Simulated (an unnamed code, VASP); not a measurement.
## Cross-check of H4IN between VASP and the unnamed code

Aim: how closely do two programs agree when they are given the same cell, functional and k mesh? Of the first pair: The structure shown is the start of the unnamed-code relaxation below; VASP solves that cell, so the two are compared at the walk's first step.

Main program and level: unnamed code; plane waves, with VASP 6.6.1 beside it; HSE06.

**1. Set-up**

Symmetry: P4/nmm, No. 129, tetragonal system. The conventional cell has a = 6.070 Å, b = 6.070 Å, c = 4.416 Å, α = 90.00°, β = 90.00°, γ = 90.00°. Nearest to H lie 1 N at 1.05 Å. I has 4 H at 2.55 Å nearest. Nearest to N lie 4 H at 1.05 Å. Farther neighbours and most contacts between anions are not listed.

Structure file:

```
H I N
1.0
     6.07045    0.00000    0.00000
     0.00000    6.07045    0.00000
     0.00000    0.00000    4.41568
H I N
8 2 2
Direct
  0.35856 0.50000 0.13632
  0.64144 0.50000 0.13632
  0.85856 0.00000 0.86368
  0.14144 0.00000 0.86368
  0.50000 0.35856 0.86368
  0.50000 0.64144 0.86368
  0.00000 0.85856 0.13632
  0.00000 0.14144 0.13632
  0.00000 0.50000 0.43528
  0.50000 0.00000 0.56472
  0.50000 0.50000 0.00000
  0.00000 0.00000 0.00000
```

**2. The unnamed code: relaxation, HSE06**

The unnamed code runs on its PAW soft_1 files.

The two programs are compared at the cell with which this relaxation starts, whose forces are those of its first step.

input.yaml reads:

```yaml
crystal:
  lattice:
    - [6.0704534071, 0.0, 0.0]
    - [0.0, 6.0704534071, 0.0]
    - [0.0, 0.0, 4.4156841868]
  atoms:
    - { symbol: H, position: [0.3585598436, 0.5, 0.136317232] }
    - { symbol: H, position: [0.6414401564, 0.5, 0.136317232] }
    - { symbol: H, position: [0.8585598436, 0.0, 0.863682768] }
    - { symbol: H, position: [0.1414401564, 0.0, 0.863682768] }
    - { symbol: H, position: [0.5, 0.3585598436, 0.863682768] }
    - { symbol: H, position: [0.5, 0.6414401564, 0.863682768] }
    - { symbol: H, position: [0.0, 0.8585598436, 0.136317232] }
    - { symbol: H, position: [0.0, 0.1414401564, 0.136317232] }
    - { symbol: I, position: [0.0, 0.5, 0.4352803203] }
    - { symbol: I, position: [0.5, 0.0, 0.5647196797] }
    - { symbol: "N", position: [0.5, 0.5, 0.0] }
    - { symbol: "N", position: [0.0, 0.0, 0.0] }
kpoints:
  mp_grid: { grid: [4, 4, 4] }
hamiltonian:
  xc: hse06
  pseudopotentials: { kind: paw, paw: { folder: soft_1 } }
scf:
  occupations: { method: fixed }
output:
  forces: true
  stress: true
  eigenvalues: true
relax:
  adjacent_minimum: "off"
  f_tol: 0.001
  max_steps: 60
  cell: { stress_tol: 0.01 }
```

Started as:

```
dft run input.yaml --threads 4 --pin off --max-ram 15360MiB --backend cpu --events-out ev --progress --plain --runs-dir out
```

Numbers of over 12 decimals in the logs are rounded to 6 here.

The log of the run:

```text
Engine: dft, aarch64-unknown-linux-gnu
Pseudopotentials: kind: paw
Pseudopotential: H, paw, valence charge 1, recommended cutoff 420 eV (normal), soft_1/H.paw
Pseudopotential: I, paw, valence charge 17, recommended cutoff 420 eV (normal), soft_1/I.paw
Pseudopotential: N, paw, valence charge 5, recommended cutoff 420 eV (normal), soft_1/N.paw
Functional definition: HSE06
  parameter a = 0.25
  parameter omega = 0.11/bohr
  exchange = pbe_x - a*pbe_x_sr(omega) + a*exact_x_sr(omega)
  correlation = pbe_c
davidson cushion auto → on  (no smearing: the cushion is to keep the highest requested band from converging to the state above it; pin scf.eigensolver.cushion to override)
Crystal: 12 atoms, lattice volume = 162.720 Å³
Basis set: ecut = 420 eV, 3211 PW (Γ), exchange–correlation on 90×90×60 points (8 copies of the dense FFT grid, shifted against one another)
Bands: 38, of which v1, the nominal top of the filled ones, is band 26 counted from 1 (25 counted from 0)
Symmetry: 16 space group operations
Space group: P4/nmm (ITA 129), of the structure as read, at distance tolerance 5.5e-5 Å
k-points: 18 of 64
Non-local potential: H, projectors of the file, l = 0: 2, l = 1: 1
Non-local potential: I, projectors of the file, l = 0: 2, l = 1: 2, l = 2: 2, l = 3: 1
Non-local potential: N, projectors of the file, l = 0: 2, l = 1: 2, l = 2: 1
PAW form: soft (Blöchl's): semilocal exchange-correlation on the pseudo side does not see the compensation charge
PAW frozen core: I, regenerated for the run's functional, and the local potential with it (the file was generated under x = pbe(κ = 0.804, μ = 0.219515), c = pbe(β = 0.066725))
PAW frozen core: N, regenerated for the run's functional, and the local potential with it (the file was generated under x = pbe(κ = 0.804, μ = 0.219515), c = pbe(β = 0.066725))
PAW one-centre angular grid: H, 110 points (default); XC on 64 Gauss nodes
PAW one-centre angular grid: I, 590 points (default); XC on 96 Gauss nodes
PAW one-centre angular grid: N, 110 points (default); XC on 64 Gauss nodes
Initial density: superposition of atomic densities (chi_scale 0.1, normalization cell), built separately for each of the 4 bonded fragments (scf.initial_density.interfragment_charge_transfer: auto; true builds it for the cell as a whole; a typed value also counts as a typed key of the start: scf.initial_density.chi_scale says what that changes, if anything)
Initial wavefunctions: pseudopotential atomic-orbital guess
Functional: x = pbe(κ = 0.804, μ = 0.219515), c = pbe(β = 0.066725), warm-up for x = pbe(κ = 0.804, μ = 0.219515) + 0.25 (exact − pbe) at short range (hse, ω = 0.207870 Å⁻¹), c = pbe(β = 0.066725); HSE06 as pw.x's `hse` composes it (authors' and Libxc's form: `xc: wpbeh`)
[...]
hybrid SCF converged: 3 outer / 14 inner (+0 warm-up), last move |dexx| = 2.27e-13 eV, tail = 1.38e-13 eV
Stability not checked: this state was not tested for a lower state beside it, because the functional holds exact exchange (a hybrid, or Hartree-Fock), whose exchange loop this test does not read (fock_operator; see scf.lower_state_search)
Free energy (F): -15936.056276 eV
Frozen-core exchange: fock
Harris-Foulkes:  -15936.056276 eV  (|F-HF|=5.46e-12)
Internal energy: -15936.056276 eV  (E = F + TS)
E sigma→0 (E₀):  -15936.056276 eV
Fermi energy:    0.745485 eV
--- Per-component energies (eV) ---
  E_band       = -1106.246910
  E_kinetic    = 686.188803
  E_local      = -5743.338222  (includes V_loc(G=0)·N_el)
  E_nonlocal   = 301.747537
  E_hartree    = 2460.782936
  E_xc         = -326.213607
  E_vxc        = -369.660427  (∫ρ·V_xc dr)
  E_exx        = -142.679402  (= α·E_x^exact, valence–valence)
  E_paw        = -9775.436183  (= ΣΔE_a)
  E_vpaw       = -617.380587  (= ΣTr[D̂ρ^β])
  E_aug_tail   = -0.011082  (compensation charges beyond the density's cutoff)
  E_ewald      = -3396.337750
  E_core_change = -0.759306  (= ΣΔE_core)
  E_smearing   = -0.000000  (= −TS)
  E_closure    = -0.000000  (closes the sum)
  Σ components = -15936.056276   (vs F -15936.056276, Δ=0.00e0)
--- Forces (eV/Å), atoms counted from 1 ---
  atom   1  H      0.00007559     0.00000000    -0.00023870
  atom   2  H     -0.00007559     0.00000000    -0.00023870
  atom   3  H      0.00007559    -0.00000000     0.00023870
  atom   4  H     -0.00007559    -0.00000000     0.00023870
  atom   5  H      0.00000000     0.00007559     0.00023870
  atom   6  H     -0.00000000    -0.00007559     0.00023870
  atom   7  H      0.00000000     0.00007559    -0.00023870
  atom   8  H     -0.00000000    -0.00007559    -0.00023870
  atom   9  I     -0.00000000     0.00000000     0.00031973
  atom  10  I      0.00000000    -0.00000000    -0.00031973
  atom  11  N      0.00000000     0.00000000    -0.00000000
  atom  12  N     -0.00000000    -0.00000000     0.00000000
  max |Σ_I F_I| component: 1.39e-17 eV/Å
--- Stress (GPa, compression-positive) ---
       -0.000220       0.000000       0.000000
        0.000000      -0.000220       0.000000
        0.000000       0.000000       0.001618
  P = ⅓ Tr σ = 0.0004 GPa (0.004 kbar)
--- Band table (eV; the first three rows and the last of 18) ---
  k-point 0: bands = [... 22 lower, 0.6609, 0.6609, 0.6915, 0.7027, 5.5177, 6.2933, 7.8597, 7.9298, ... 8 higher]
  k-point 1: bands = [... 22 lower, -0.1053, 0.1722, 0.6712, 0.6712, 6.4638, 6.9104, 8.2902, 8.7700, ... 8 higher]
  k-point 2: bands = [... 22 lower, -0.3678, -0.3222, 0.6798, 0.6798, 7.7744, 8.0102, 8.4313, 8.4313, ... 8 higher]
  k-point 17: bands = [... 22 lower, -0.1422, -0.1422, 0.6039, 0.6039, 6.8897, 6.8897, 7.8850, 7.8850, ... 8 higher]
--- Relaxed structure (12 steps of the walk, 11 accepted, 3 SCFs on fresh bases) ---
  F+E_penalty+E_count = -15936.05627601 eV   max|allowed force component| = 3.197e-4 eV/Å   (the final SCF, on the basis selected at the relaxed cell)
  cell:  # Å, volume = 180.4742 Å³
    - [6.241836, 0, 0]
    - [0, 6.241836, 0]
    - [0, 0, 4.632234]
  atoms:
    - { symbol: H, position: [0.364476, 0.5, 0.127728] }
    - { symbol: H, position: [0.635524, 0.5, 0.127728] }
    - { symbol: H, position: [0.864476, -1.0697585216102444e-19, 0.872272] }
    - { symbol: H, position: [0.135524, -1.0697585216102447e-19, 0.872272] }
    - { symbol: H, position: [0.5, 0.364476, 0.872272] }
    - { symbol: H, position: [0.5, 0.635524, 0.872272] }
    - { symbol: H, position: [0, 0.864476, 0.127728] }
    - { symbol: H, position: [0, 0.135524, 0.127728] }
    - { symbol: I, position: [0, 0.5, 0.405358] }
    - { symbol: I, position: [0.5, -1.0697585216102323e-19, 0.594642] }
    - { symbol: N, position: [0.5, 0.5, -6.711272393496652e-19] }
    - { symbol: N, position: [0, -1.069758521610212e-19, -6.711272393496567e-19] }
```

Wall time 11 min (4 threads of Arm Neoverse V2, shared host); peak memory 3.7 GiB.

**3. VASP: single point, HSE06, start cell, pair 1**

The same cell, functional and mesh now go to VASP, with its own data sets.

Lines of VASP's logs that name or quote its potential files are left out.

The run reads the wave functions of an earlier VASP run, which isn't shown here.

INCAR reads:

```
SYSTEM = H4IN
PREC = Accurate
ENCUT = 520
EDIFF = 1E-06
NELM = 100
ISMEAR = 0
SIGMA = 0.01
LREAL = .FALSE.
ALGO = Normal
LHFCALC = .TRUE.
AEXX = 0.25
GGA = PE
HFSCREEN = 0.208
LASPH = .TRUE.
NBANDS = 28
PRECFOCK = Fast
LORBIT = 11
LWAVE = .FALSE.
LCHARG = .FALSE.
KPAR = 8
NCORE = 2
ISIF = 2
```

POSCAR reads:

```
H4IN
1.0
    6.0704530000      0.0000000000      0.0000000000
    0.0000000000      6.0704530000      0.0000000000
    0.0000000000      0.0000000000      4.4156840000
H I N
8 2 2
Direct
    0.3585598966      0.5000000824      0.1363172727
    0.6414402681      0.5000000824      0.1363172727
    0.8585599790      0.0000000000      0.8636827273
    0.1414401858      0.0000000000      0.8636827273
    0.5000000824      0.3585598966      0.8636827273
    0.5000000824      0.6414402681      0.8636827273
    0.0000000000      0.8585599790      0.1363172727
    0.0000000000      0.1414401858      0.1363172727
    0.0000000000      0.5000000824      0.4352802420
    0.5000000824      0.0000000000      0.5647197580
    0.5000000824      0.5000000824      0.0000000000
    0.0000000000      0.0000000000      0.0000000000
```

KPOINTS reads:

```
Automatic mesh
0
Gamma
4 4 4
0 0 0
```

Potentials, in the order of the species: H, I and N (PBE family, release 64).

Started as:

```
mpirun -np 16 vasp_std
```

The log of the run:

```text
[banner, memory and clock lines left out]
running   16 mpi-ranks, on    1 nodes
 distrk:  each k-point on    2 cores,    8 groups
 distr:  one band on    2 cores,    1 groups

 POSCAR found type information on POSCAR H I N
 POSCAR found :  3 types and      12 ions
 LDA part: xc-table for (Slater+PW92), standard interpolation
 found WAVECAR, reading the header
 POSCAR, INCAR and KPOINTS ok, starting setup
 FFT: planning ... GRIDC
 FFT: planning ... GRID_SOFT
 FFT: planning ... GRID
 reading WAVECAR
 the WAVECAR file was read successfully
 initial charge from wavefunction
 entering main loop
       N       E                     dE             d eps       ncg     rms          rms(c)
DAV:   1    -0.618479333571E+02   -0.61848E+02   -0.87573E-01  1164   0.568E+00    0.523E+00
DAV:   2    -0.618551980403E+02   -0.72647E-02   -0.33579E-02  1392   0.851E-01    0.311E+00
DAV:   3    -0.618538342021E+02    0.13638E-02   -0.13426E-03  1212   0.226E-01    0.184E+00
DAV:   4    -0.618532673089E+02    0.56689E-03   -0.24376E-04  1244   0.836E-02    0.108E+00
DAV:   5    -0.618530690437E+02    0.19827E-03   -0.83520E-05  1256   0.474E-02    0.637E-01
DAV:   6    -0.618530061797E+02    0.62864E-04   -0.28124E-05  1244   0.266E-02    0.371E-01
DAV:   7    -0.618529865752E+02    0.19604E-04   -0.87499E-06  1268   0.150E-02    0.214E-01
DAV:   8    -0.618529808756E+02    0.56996E-05   -0.32573E-06  1260   0.956E-03    0.123E-01
DAV:   9    -0.618529795807E+02    0.12949E-05   -0.99123E-07   916   0.584E-03    0.720E-02
DAV:  10    -0.618529794380E+02    0.14269E-06   -0.64852E-07   664   0.455E-03
   1 F= -.61852979E+02 E0= -.61852979E+02  d E =-.982363E-13
```

From OUTCAR (step 3):

```text
ion  position               nearest neighbor table
   1  0.359  0.500  0.136-  11 1.05
   2  0.641  0.500  0.136-  11 1.05
   3  0.859  0.000  0.864-  12 1.05
   4  0.141  0.000  0.864-  12 1.05
   5  0.500  0.359  0.864-  11 1.05
   6  0.500  0.641  0.864-  11 1.05
   7  0.000  0.859  0.136-  12 1.05
   8  0.000  0.141  0.136-  12 1.05
   9  0.000  0.500  0.435-
  10  0.500  0.000  0.565-
  11  0.500  0.500  0.000-   2 1.05   6 1.05   5 1.05   1 1.05
  12  0.000  0.000  0.000-   3 1.05   7 1.05   4 1.05   8 1.05

  LATTYP: Found a simple tetragonal cell.
 ALAT       =     6.0704530000
 C/A-ratio  =     0.7274060107

 Subroutine GETGRP returns: Found 16 space group operations
 (whereof  8 operations were pure point group operations)

The static configuration has the point symmetry D_2d.
 The point group associated with its full space group is D_4h.

 Found     18 irreducible k-points:

   k-points           NKPTS =     18   k-points in BZ     NKDIM =     64   number of bands    NBANDS=     28

   dimension x,y,z NGX =    48 NGY =   48 NGZ =   36
   dimension x,y,z NGXF=    96 NGYF=   96 NGZF=   72

   ENCUT  =  520.0 eV  38.22 Ry    6.18 a.u.  11.29 11.29  8.21*2*pi/ulx,y,z

   NELECT =      32.0000    total number of electrons

 k-points in reciprocal lattice and weights: Automatic mesh
   0.00000000  0.00000000  0.00000000       0.016
   0.25000000  0.00000000  0.00000000       0.062
   0.50000000  0.00000000  0.00000000       0.031
   0.25000000  0.25000000  0.00000000       0.062
   0.50000000  0.25000000  0.00000000       0.062
   0.50000000  0.50000000  0.00000000       0.016
   0.00000000  0.00000000  0.25000000       0.031
   0.25000000  0.00000000  0.25000000       0.125
   0.50000000  0.00000000  0.25000000       0.062
[...]
0.50000000  0.25000000  0.50000000       0.062
   0.50000000  0.50000000  0.50000000       0.016

  exchange ACFDT corr.  =         0.00000000  see jH, gK, PRB 81, 115126

 average (electrostatic) potential at core
       1 -34.6621       2 -34.6621       3 -34.6621       4 -34.6621       5 -34.6620
       6 -34.6621       7 -34.6621       8 -34.6621       9 -89.7092      10 -89.7092
      11 -64.7280      12 -64.7280

 E-fermi :  -0.0397

 k-point     1 :       0.0000    0.0000    0.0000
  band No.  band energies     occupation
    ...
     12      -1.2765      2.00000
     13      -0.1582      2.00000
     14      -0.1582      2.00000
     15      -0.1469      2.00000
     16      -0.0851      2.00000
     17       4.8632      0.00000
     18       5.3440      0.00000
     19       6.8311      0.00000
     20       6.9868      0.00000
     21       7.1251      0.00000
    ...

 k-point     2 :       0.2500    0.0000    0.0000
  band No.  band energies     occupation
    ...
     12      -1.1494      2.00000
     13      -0.6328      2.00000
     14      -0.3720      2.00000
     15      -0.1402      2.00000
     16      -0.1027      2.00000
     17       5.5811      0.00000
     18       5.9025      0.00000
     19       7.1059      0.00000
     20       7.2177      0.00000
     21       7.3179      0.00000
    ...

 k-point     3 :       0.5000    0.0000    0.0000
  band No.  band energies     occupation
    ...
     12      -1.2557      2.00000
     13      -0.8015      2.00000
     14      -0.8015      2.00000
     15      -0.1299      2.00000
     16      -0.1299      2.00000
     17       6.4339      0.00000
     18       6.4339      0.00000
     19       7.5065      0.00000
     20       7.5065      0.00000
     21       8.3442      0.00000
    ...

  Total       -0.5915154     -0.5915154     -0.6359935      0.0000000      0.0000000      0.0000000
  in kB       -5.8242024     -5.8242024     -6.2621440      0.0000000      0.0000000      0.0000000
  external PRESSURE =      -5.9701829 kB  Pullay stress =       0.0000000 kB

  energy-cutoff  :      520.00
  volume of cell :      162.72
      direct lattice vectors                 reciprocal lattice vectors
     6.070453000  0.000000000  0.000000000     0.164732352  0.000000000  0.000000000
     0.000000000  6.070453000  0.000000000     0.000000000  0.164732352  0.000000000
     0.000000000  0.000000000  4.415684000     0.000000000  0.000000000  0.226465481

 POSITION                                       TOTAL-FORCE (eV/Angst)
 -----------------------------------------------------------------------------------
      2.17662      3.03523      0.60193         0.496086      0.000000     -0.342003
      3.89383      3.03523      0.60193        -0.496086      0.000000     -0.342003
      5.21185      0.00000      3.81375         0.496086      0.000000      0.342003
      0.85861      0.00000      3.81375        -0.496086      0.000000      0.342003
      3.03523      2.17662      3.81375         0.000000      0.496086      0.342003
      3.03523      3.89383      3.81375         0.000000     -0.496086      0.342003
      0.00000      5.21185      0.60193         0.000000      0.496086     -0.342003
      0.00000      0.85861      0.60193         0.000000     -0.496086     -0.342003
      0.00000      3.03523      1.92206         0.000000      0.000000      0.070277
      3.03523      0.00000      2.49362        -0.000000      0.000000     -0.070277
      3.03523      3.03523      0.00000         0.000000      0.000000      0.000000
      0.00000      0.00000      0.00000         0.000000      0.000000      0.000000
 -----------------------------------------------------------------------------------
    total drift:                               -0.000439     -0.000552     -0.000000

  FREE ENERGIE OF THE ION-ELECTRON SYSTEM (eV)
  ---------------------------------------------------
  free  energy   TOTEN  =       -61.8529794380 eV

  energy  without entropy=      -61.8529794380  energy(sigma->0) =      -61.85297944

 total charge
# of ion       s       p       d       tot
------------------------------------------
    1        0.587   0.081   0.000   0.668
    2        0.587   0.081   0.000   0.668
    3        0.587   0.081   0.000   0.668
    4        0.587   0.081   0.000   0.668
    5        0.587   0.081   0.000   0.668
    6        0.587   0.081   0.000   0.668
    7        0.587   0.081   0.000   0.668
    8        0.587   0.081   0.000   0.668
    9        1.496   2.931   0.004   4.432
   10        1.496   2.931   0.004   4.432
   11        1.233   2.818   0.000   4.051
   12        1.233   2.818   0.000   4.051
--------------------------------------------------
tot         10.151  12.151   0.008  22.310

[... 3 further parts left out ...]
```

The run ends at a pressure of -0.60 GPa, with forces up to 0.60 eV/Å.

(Continued in part 2 of 2.)

[Lines on the potential files, build, host, timing and source positions are cut from VASP's logs without a mark.]

[Logs are printed without paths, hosts, clocks, repeated set-up lines and the standing remarks that a program may print on its own settings, such as how far it seeks lower states.]

[Hosts, paths, dates, database ids (printed as entryN), source tags and the programs' standing remarks are cut or masked in the printed files.]

[VASP runs that did not converge can be left out without a line of their own.]
